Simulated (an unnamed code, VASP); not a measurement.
# Cross-check of Cu3N between VASP and the unnamed code

Wanted: the spread between two codes on one cell, functional and k mesh. The cell is taken from a series of runs on this material, whose earlier steps may have relaxed, scaled, displaced or heated it; both programs get it as it stands.

Method: plane waves, with VASP 6.6.1 beside it; PBE, in the unnamed code.

### 1. The starting structure

The structure is cubic, space group Pm-3m (No. 221). Conventional cell: a = 3.828 Å, b = 3.828 Å, c = 3.828 Å, α = 90.00°, β = 90.00°, γ = 90.00°. Nearest to Cu lie 2 N at 1.91 Å. Nearest to N lie 6 Cu at 1.91 Å. Farther neighbours and most contacts between anions are not listed.

### 2. The unnamed code: zone-centre phonons, PBE

The unnamed code runs on its PAW soft_1 files.

Second derivatives magnify differences that forces hide, and they need a tight electronic threshold.

File input.yaml:

```yaml
crystal:
  lattice:
    - [3.8277851137, 0.0, 0.0]
    - [0.0, 3.8277851137, 0.0]
    - [0.0, 0.0, 3.8277851137]
  atoms:
    - { symbol: Cu, position: [0.5, 0.0, 0.0] }
    - { symbol: Cu, position: [0.0, 0.5, 0.0] }
    - { symbol: Cu, position: [0.0, 0.0, 0.5] }
    - { symbol: "N", position: [0.0, 0.0, 0.0] }
kpoints:
  mp_grid: { grid: [12, 12, 12] }
hamiltonian:
  xc: pbe
  pseudopotentials: { kind: paw, paw: { folder: soft_1 } }
scf:
  occupations: { method: methfessel_paxton, width: 0.2 }
output:
  eigenvalues: true
phonons:
  method: dfpt
```

On the command line:

```
dft run input.yaml --threads 4 --pin off --max-ram 16384MiB --backend cpu --events-out ev --progress --plain --runs-dir out
```

Numbers of over 12 decimals in the logs are rounded to 6 here.

The log of the run:

```text
zone centre: on kpoints.mp_grid the ground state, and the responses unless they are solved on pairs of k-points, stand on 343 of the mesh's 1728 k-points, reduced under 8 symmetry operations, with k and −k counted as one. Each operation leaves every solved displacement unchanged or reverses it
Engine: dft, aarch64-unknown-linux-gnu
Pseudopotentials: kind: paw
Pseudopotential: Cu, paw, valence charge 19, recommended cutoff 420 eV (normal), soft_1/Cu.paw
Pseudopotential: N, paw, valence charge 5, recommended cutoff 420 eV (normal), soft_1/N.paw
Functional definition: PBE
  parameter kappa = 0.804
  parameter beta = 0.066725
  exchange = pbe_x(kappa = kappa, mu = beta*pi^2/3)
  correlation = pbe_c(beta = beta)
Crystal: 4 atoms, lattice volume = 56.084 Å³
Basis set: ecut = 420 eV, 1045 PW (Γ), exchange–correlation on 54×54×54 points (8 copies of the dense FFT grid, shifted against one another)
Bands: 38, of which v1, the nominal top of the filled ones, is band 31 counted from 1 (30 counted from 0)
Symmetry: 48 space group operations
k-points: 343 of 1728 (irreducible under 8 space group operations)
Non-local potential: Cu, projectors of the file, l = 0: 3, l = 1: 2, l = 2: 3, l = 3: 1
Non-local potential: N, projectors of the file, l = 0: 2, l = 1: 2, l = 2: 1
PAW form: soft (Blöchl's): semilocal exchange-correlation on the pseudo side does not see the compensation charge
PAW one-centre angular grid: Cu, 590 points (default); XC on 64 Gauss nodes
PAW one-centre angular grid: N, 110 points (default); XC on 64 Gauss nodes
Initial density: superposition of atomic densities (chi_scale 0.1, normalization cell, long waves kept (reshape's long-wave potential 0.01 eV rms))
Initial wavefunctions: pseudopotential atomic-orbital guess
Functional: x = pbe(κ = 0.804, μ = 0.219515), c = pbe(β = 0.066725)
SCF iter   1: F=—  HF=-20259.782123 eV  |F-HF|=—  |Δ(HF+E_count)|=         —  Δρ=1.62e-1  dr2=9.12e0  ethr=3.10e-3  ⟨swp⟩=4.6  Hψ=41363  notcnv=0
preconditioner: auto → Kerker (q_TF=auto, 2.774 Å⁻¹)  [metal: Δε(μ)=0.010 eV  Ē_g=8.959 eV  σ=0.200 eV  W_gap=0.04  n_scr=18 (ndim 8)  ℏωp=30.6 eV  f_vac=0.132  D(μ)=0.38/eV (n_scr^D=0)]
SCF iter   2: F=—  HF=-20259.233259 eV  |F-HF|=—  |Δ(HF+E_count)|=   5.49e-1  S|Δr|=    0.00e0  Δρ=7.33e-2  dr2=1.23e0  ethr=3.10e-3  ⟨swp⟩=2.1  Hψ=28306  notcnv=0  defer=556
preconditioner: auto → Resta (q_TF=auto, 2.774 Å⁻¹)  ε∞=10.5  [insulator: Δε(μ)=0.590 eV  Ē_g=9.933 eV  σ=0.200 eV  W_gap=1.05  n_scr=18 (ndim 8)  ℏωp=30.6 eV  f_vac=0.134  D(μ)=-0.01/eV (n_scr^D=0)  ε∞_Penn≈10.5]
SCF iter   3: F=—  HF=-20258.470259 eV  |F-HF|=—  |Δ(HF+E_count)|=   7.63e-1  S|Δr|=    0.00e0  Δρ=4.01e-2  dr2=6.02e-1  ethr=1.98e-3  ⟨swp⟩=2.0  Hψ=27425  notcnv=0  defer=599
SCF iter   4: F=—  HF=-20258.356156 eV  |F-HF|=—  |Δ(HF+E_count)|=   1.14e-1  S|Δr|=    0.00e0  Δρ=1.11e-2  dr2=5.29e-2  ethr=9.71e-4  ⟨swp⟩=1.1  Hψ=15811  notcnv=0  defer=566
SCF iter   5: F=—  HF=-20258.352715 eV  |F-HF|=—  |Δ(HF+E_count)|=   3.44e-3  S|Δr|=    0.00e0  Δρ=4.13e-3  dr2=3.26e-3  ethr=8.54e-5  ⟨swp⟩=2.0  Hψ=17936  notcnv=0  defer=566
SCF iter   6: F=—  HF=-20258.355896 eV  |F-HF|=—  |Δ(HF+E_count)|=   3.18e-3  S|Δr|=    0.00e0  Δρ=7.35e-4  dr2=2.03e-4  ethr=5.25e-6  ⟨swp⟩=2.0  Hψ=19054  notcnv=0  defer=566
SCF iter   7: F=—  HF=-20258.355826 eV  |F-HF|=—  |Δ(HF+E_count)|=   6.94e-5  S|Δr|=    0.00e0  Δρ=2.09e-4  dr2=2.70e-5  ethr=3.27e-7  ⟨swp⟩=2.8  Hψ=21289  notcnv=0  defer=566
SCF iter   8: F=—  HF=-20258.355817 eV  |F-HF|=—  |Δ(HF+E_count)|=   8.81e-6  S|Δr|=    0.00e0  Δρ=4.32e-5  dr2=2.01e-6  ethr=4.35e-8  ⟨swp⟩=2.8  Hψ=23152  notcnv=0  defer=566
SCF iter   9: F=—  HF=-20258.355818 eV  |F-HF|=—  |Δ(HF+E_count)|=   1.19e-7  S|Δr|=    0.00e0  Δρ=2.18e-5  dr2=3.84e-7  ethr=3.25e-9  ⟨swp⟩=2.0  Hψ=14166  notcnv=0  defer=566
SCF iter  10: F=—  HF=-20258.355818 eV  |F-HF|=—  |Δ(HF+E_count)|=   1.58e-7  S|Δr|=    0.00e0  Δρ=4.55e-6  dr2=1.63e-8  ethr=6.20e-10  ⟨swp⟩=2.0  Hψ=15416  notcnv=0  defer=566
SCF iter  11: F=—  HF=-20258.355818 eV  |F-HF|=—  |Δ(HF+E_count)|=   2.73e-8  S|Δr|=    0.00e0  Δρ=1.02e-6  dr2=5.11e-10  ethr=2.63e-11  ⟨swp⟩=2.0  Hψ=18048  notcnv=0  defer=566
SCF iter  12: F=—  HF=-20258.355818 eV  |F-HF|=—  |Δ(HF+E_count)|=   1.45e-9  S|Δr|=    0.00e0  Δρ=5.68e-7  dr2=1.47e-10  ethr=1.00e-12  ⟨swp⟩=2.0  Hψ=18477  notcnv=0  defer=566
SCF iter  13: F=—  HF=-20258.355818 eV  |F-HF|=—  |Δ(HF+E_count)|=  6.91e-11  S|Δr|=    0.00e0  Δρ=2.04e-7  dr2=1.66e-11  ethr=1.00e-12  ⟨swp⟩=2.0  Hψ=14165  notcnv=0  defer=566
SCF iter  14: F=-20258.355818 eV  HF=-20258.355818 eV  |F-HF|=7.28e-12  |Δ(HF+E_count)|=  2.55e-11  S|Δr|=    0.00e0  Δρ=3.97e-8  dr2=6.20e-13  ethr=1.00e-12  ⟨swp⟩=9.9  Hψ=53778  notcnv=0
SCF 1 converged in 14 iterations: F = -20258.355818 eV  dr2 = 6.20e-13
  greatest PAW one-centre occupation: 1.000 electrons in one spin orbital (limit 2), on the Cu atom at site 2 (counted from 0), in its partial waves of l = 0
DFPT response loops at Γ: preconditioner auto → Kerker (q_TF=auto, 2.774 Å⁻¹) (partly filled bands, converged f_vac=0.129); β = 1.00, the filter's whole step (`scf.mixing.beta` (0.50) is not read by the response loops under this deck's `scf.mixing.preconditioner`; to damp them name `kerker` or `kerker_dos`, under which they read `scf.mixing.beta`, and type it under 1.00, their step now; both keys bind the ground state too); Broyden in place of MSR1
SCF converged after 14 iterations
Stability not checked: this state was not tested for a lower state beside it, because cold or Methfessel-Paxton smearing, or corrected tetrahedra, fill the levels in a way that the test cannot read (fill_not_monotonic; see scf.lower_state_search)
Free energy (F): -20258.355818 eV
Harris-Foulkes:  -20258.355818 eV  (|F-HF|=7.28e-12)
Internal energy: -20258.357525 eV  (E = F + TS)
E sigma→0 (E₀):  -20258.356245 eV
Entropy (-TS):   0.001708 eV (0.427 meV/atom)
Fermi energy:    10.790957 eV
Step filling:    the computed levels leave a gap of 0.2244 eV = 1.1 smearing widths at the electron count; against every level under it full and every level over it empty, smearing changes F+E_penalty+E_count by +0.572 meV and its σ→0 estimate by +0.145 meV
--- Per-component energies (eV) ---
  E_band       = -1414.299541
  E_kinetic    = 908.558247
  E_local      = -16857.600487  (includes V_loc(G=0)·N_el)
  E_nonlocal   = 2715.934378
  E_hartree    = 7204.992134
  E_xc         = -262.396060
  E_vxc        = -337.202125  (∫ρ·V_xc dr)
  E_paw        = -5578.590896  (= ΣΔE_a)
  E_vpaw       = -2253.977811  (= ΣTr[D̂ρ^β])
  E_aug_tail   = 0.003903  (compensation charges beyond the density's cutoff)
  E_ewald      = -8389.258743
  E_smearing   = 0.001708  (= −TS)
  E_closure    = -0.000000  (closes the sum)
  Σ components = -20258.355818   (vs F -20258.355818, Δ=0.00e0)
--- Band table (eV; the first three rows and the last of 343) ---
  k-point 0: bands = [... 27 lower, 8.9533, 8.9533, 8.9533, 9.0024, 11.6963, 15.9406, 15.9406, 17.2875, ... 3 higher]
  k-point 1: bands = [... 27 lower, 8.9533, 8.9721, 8.9721, 8.9854, 11.7788, 15.5628, 15.9820, 17.3206, ... 3 higher]
  k-point 2: bands = [... 27 lower, 8.9352, 8.9534, 9.0292, 9.0292, 11.9831, 14.9474, 16.1087, 17.4149, ... 3 higher]
  k-point 342: bands = [... 27 lower, 8.9167, 10.7308, 10.7308, 10.7308, 11.5567, 11.5567, 11.5567, 16.8765, ... 3 higher]
--- Phonons (Γ-DFPT): 3 representative perturbations + reference, on 343 of 1728 k-points (Σ response iterations 12) ---
  k mesh reduced under 8 symmetry operations, with k and −k counted as one. Each operation leaves every solved displacement unchanged or reverses it
  ASR residual: 1.815e-5 → 0.000e0 eV/Å²; symmetrization residual: 6.019e-7 eV/Å²
  ASR residual per site (eV/Å²): 9.82e-6 9.82e-6 9.82e-6 1.81e-5
  Γ frequencies (cm⁻¹): 0.00 0.00 0.00 87.70 87.70 87.70 144.56 144.56 144.56 625.19 625.19 625.19
  non-analytic LO–TO correction: not included (Born effective charges unavailable; polar crystals: no LO–TO splitting at Γ)
```

Wall time 95 s (4 threads of Arm Neoverse V1, shared host); peak memory 2.2 GiB.

(Continued in part 2 of 2.)

[Lines on the potential files, build, host, timing and source positions are cut from VASP's logs without a mark.]

[Logs are printed without paths, hosts, clocks, repeated set-up lines and the standing remarks that a program may print on its own settings, such as how far it seeks lower states.]

[Hosts, paths, dates, database ids (printed as entryN), source tags and the programs' standing remarks are cut or masked in the printed files.]

[VASP runs that did not converge can be left out without a line of their own.]
